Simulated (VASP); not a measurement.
# TlInTe2: zone-centre modes, functional by functional

How much do the zone-centre frequencies of TlInTe2 depend on the functional? The starting structure is a measured crystal structure from the Crystallography Open Database.

Method: Kohn-Sham DFT with plane waves and PAW; LDA, PBEsol, PBE, PBEsol + D3(BJ) and r2SCAN, in VASP 6.6.1.

### 1. Set-up

It takes space group I4/mcm (No. 140, tetragonal). The conventional cell has a = 8.478 Å, b = 8.478 Å, c = 7.186 Å, α = 90.00°, β = 90.00°, γ = 90.00°. Nearest to Tl lie 2 Tl at 3.59 Å and 8 Te at 3.59 Å. Nearest to Te lie 2 In at 2.81 Å and 4 Tl at 3.59 Å. Nearest to In lie 4 Te at 2.81 Å. Farther neighbours and most contacts between anions are not listed.

### 2. Modes with LDA

LDA, the lowest rung, knows the local density alone. The cell comes from a relaxation at this level, not shown (242.62 Å³).

File INCAR:

```
SYSTEM = TlInTe2
PREC = Accurate
ENCUT = 450
EDIFF = 1E-08
NELM = 100
ISMEAR = 0
SIGMA = 0.03
LREAL = .FALSE.
ALGO = Normal
GGA = CA
NBANDS = 47
LORBIT = 11
LWAVE = .FALSE.
LCHARG = .FALSE.
KPAR = 8
IBRION = 6
NFREE = 2
POTIM = 0.015
NSW = 1
ISIF = 2
```

File POSCAR:

```
TlInTe2
1.0
   -4.1488824665      4.1488824665      3.5237705188
    4.1488824665     -4.1488824665      3.5237705188
    4.1488824665      4.1488824665     -3.5237705188
Tl Te In
2 4 2
Direct
    0.7500000000      0.7500000000      0.0000000000
    0.2500000000      0.2500000000      0.0000000000
    0.8138929757      0.6861070243      0.5000000000
    0.3138929757      0.8138929757      0.1277859516
    0.1861070243      0.3138929757      0.5000000000
    0.6861070243      0.1861070243      0.8722140484
    0.2500000000      0.7500000000      0.5000000000
    0.7500000000      0.2500000000      0.5000000000
```

File KPOINTS:

```
Automatic mesh
0
Gamma
4 4 4
0 0 0
```

Potentials, in the order of the species: Tl_d, Te and In_d (LDA family, release 64).

Run with:

```
$ mpirun -np 8 vasp_std
```

What it wrote:

```text
[banner, memory and clock lines left out]
running    8 mpi-ranks, on    1 nodes
 distrk:  each k-point on    1 cores,    8 groups
 distr:  one band on    1 cores,    1 groups

 POSCAR found type information on POSCAR TlTeIn
 POSCAR found :  3 types and       8 ions
|                                                                             |
|           W    W    AA    RRRRR   N    N  II  N    N   GGGG   !!!           |
|           W    W   A  A   R    R  NN   N  II  NN   N  G    G  !!!           |
|           W    W  A    A  R    R  N N  N  II  N N  N  G       !!!           |
|           W WW W  AAAAAA  RRRRR   N  N N  II  N  N N  G  GGG   !            |
|           WW  WW  A    A  R   R   N   NN  II  N   NN  G    G                |
|           W    W  A    A  R    R  N    N  II  N    N   GGGG   !!!           |
|                                                                             |
|     For optimal performance we recommend to set                             |
|       NCORE = 2 up to number-of-cores-per-socket                            |
|     NCORE specifies how many cores store one orbital (NPAR=cpu/NCORE).      |
|     This setting can greatly improve the performance of VASP for DFT.       |
|     The default, NCORE=1 might be grossly inefficient on modern             |
|     multi-core architectures or massively parallel machines. Do your        |
|     Unfortunately you need to use the default for GW and RPA                |
|     calculations (for HF NCORE is supported but not extensively tested      |
|     yet).                                                                   |
|                                                                             |

 LDA part: xc-table for (Slater(with rela. corr.)+CA(PZ))
 , standard interpolation
 POSCAR, INCAR and KPOINTS ok, starting setup
 FFT: planning ... GRIDC
 FFT: planning ... GRID_SOFT
 FFT: planning ... GRID
 WAVECAR not read
 entering main loop
       N       E                     dE             d eps       ncg     rms          rms(c)
DAV:   1     0.597057039396E+03    0.59706E+03   -0.31269E+04  1222   0.145E+03
DAV:   2     0.408430583864E+02   -0.55621E+03   -0.53744E+03  1244   0.370E+02
DAV:   3    -0.267311160303E+02   -0.67574E+02   -0.65151E+02  1481   0.136E+02
DAV:   4    -0.303283964975E+02   -0.35973E+01   -0.35807E+01  1493   0.294E+01
DAV:   5    -0.305021223709E+02   -0.17373E+00   -0.17369E+00  1791   0.724E+00    0.111E+01
DAV:   6    -0.300814853863E+02    0.42064E+00   -0.72399E-01  1655   0.809E+00    0.712E+00
DAV:   7    -0.300246329568E+02    0.56852E-01   -0.49827E-01  1771   0.369E+00    0.113E+00
DAV:   8    -0.300162821778E+02    0.83508E-02   -0.82816E-02  1570   0.207E+00    0.900E-01
DAV:   9    -0.300157881515E+02    0.49403E-03   -0.86063E-03  1488   0.394E-01    0.269E-01
DAV:  10    -0.300157578672E+02    0.30284E-04   -0.60498E-04  1731   0.172E-01    0.162E-01
DAV:  11    -0.300157580301E+02   -0.16289E-06   -0.15341E-04  1783   0.107E-01    0.421E-02
DAV:  12    -0.300157481297E+02    0.99004E-05   -0.31146E-05  1665   0.475E-02    0.173E-02
DAV:  13    -0.300157484012E+02   -0.27145E-06   -0.38109E-06  1483   0.739E-03    0.457E-03
DAV:  14    -0.300157483683E+02    0.32918E-07   -0.29204E-07  1865   0.331E-03    0.299E-03
DAV:  15    -0.300157483652E+02    0.31150E-08   -0.20675E-08  1045   0.726E-04
   1 F= -.30015748E+02 E0= -.30015748E+02  d E =-.127954E-12
[... from here on, the cycles between the ionic steps are left out ...]
   2 F= -.30015636E+02 E0= -.30015636E+02  d E =-.829534E-13
   3 F= -.30015636E+02 E0= -.30015636E+02  d E =-.614415E-13
   4 F= -.30015640E+02 E0= -.30015640E+02  d E =-.252842E-13
   5 F= -.30015640E+02 E0= -.30015640E+02  d E =-.238802E-13
   6 F= -.30015232E+02 E0= -.30015232E+02  d E =-.468818E-13
   7 F= -.30015245E+02 E0= -.30015245E+02  d E =-.969118E-13
   8 F= -.30015248E+02 E0= -.30015248E+02  d E =-.241048E-13
   9 F= -.30015248E+02 E0= -.30015248E+02  d E =-.268197E-13
  10 F= -.30015151E+02 E0= -.30015151E+02  d E =-.216605E-13
  11 F= -.30015151E+02 E0= -.30015151E+02  d E =-.240835E-13
  12 F= -.30014870E+02 E0= -.30014870E+02  d E =-.669798E-13
 Finite differences progress:
  Degree of freedom:   6/  6
  Displacement:        1/  2
  Total:              11/ 12
 bond charge predicted
       N       E                     dE             d eps       ncg     rms          rms(c)
DAV:   1    -0.300026963485E+02    0.12174E-01   -0.42053E+00  1991   0.592E+00    0.650E-01
DAV:   2    -0.300150507248E+02   -0.12354E-01   -0.13224E-01  2508   0.198E+00    0.215E-01
DAV:   3    -0.300149333885E+02    0.11734E-03   -0.19068E-03  2529   0.526E-01    0.163E-01
DAV:   4    -0.300148675075E+02    0.65881E-04   -0.29214E-04  2294   0.229E-01    0.847E-02
DAV:   5    -0.300148701551E+02   -0.26476E-05   -0.83200E-05  2445   0.483E-02    0.440E-02
DAV:   6    -0.300148697965E+02    0.35858E-06   -0.53601E-06  2428   0.249E-02    0.622E-03
DAV:   7    -0.300148698116E+02   -0.15106E-07   -0.13713E-06  2554   0.141E-02    0.347E-03
DAV:   8    -0.300148698343E+02   -0.22684E-07   -0.30768E-07  1912   0.382E-03    0.265E-03
DAV:   9    -0.300148698323E+02    0.20300E-08   -0.45042E-08  1418   0.216E-03
  13 F= -.30014870E+02 E0= -.30014870E+02  d E =-.664839E-13
 Finite differences progress:
  Degree of freedom:   6/  6
  Displacement:        2/  2
  Total:              12/ 12
```

It took 4.8 min on 8 MPI ranks of Intel Xeon Platinum 8124M at 3.00GHz (Skylake/Cascade Lake), shared host; peak memory 4.3 GiB; 38 min of CPU time.

The logs omit lines about the potential files and the build; timing stands in the text.

(Part 1 of 4 ends here.)

[Lines on the potential files, build, host, timing and source positions are cut from VASP's logs without a mark.]

[Logs are printed without paths, hosts, clocks, repeated set-up lines and the standing remarks that a program may print on its own settings, such as how far it seeks lower states.]

[Hosts, paths, dates, database ids (printed as entryN), source tags and the programs' standing remarks are cut or masked in the printed files.]
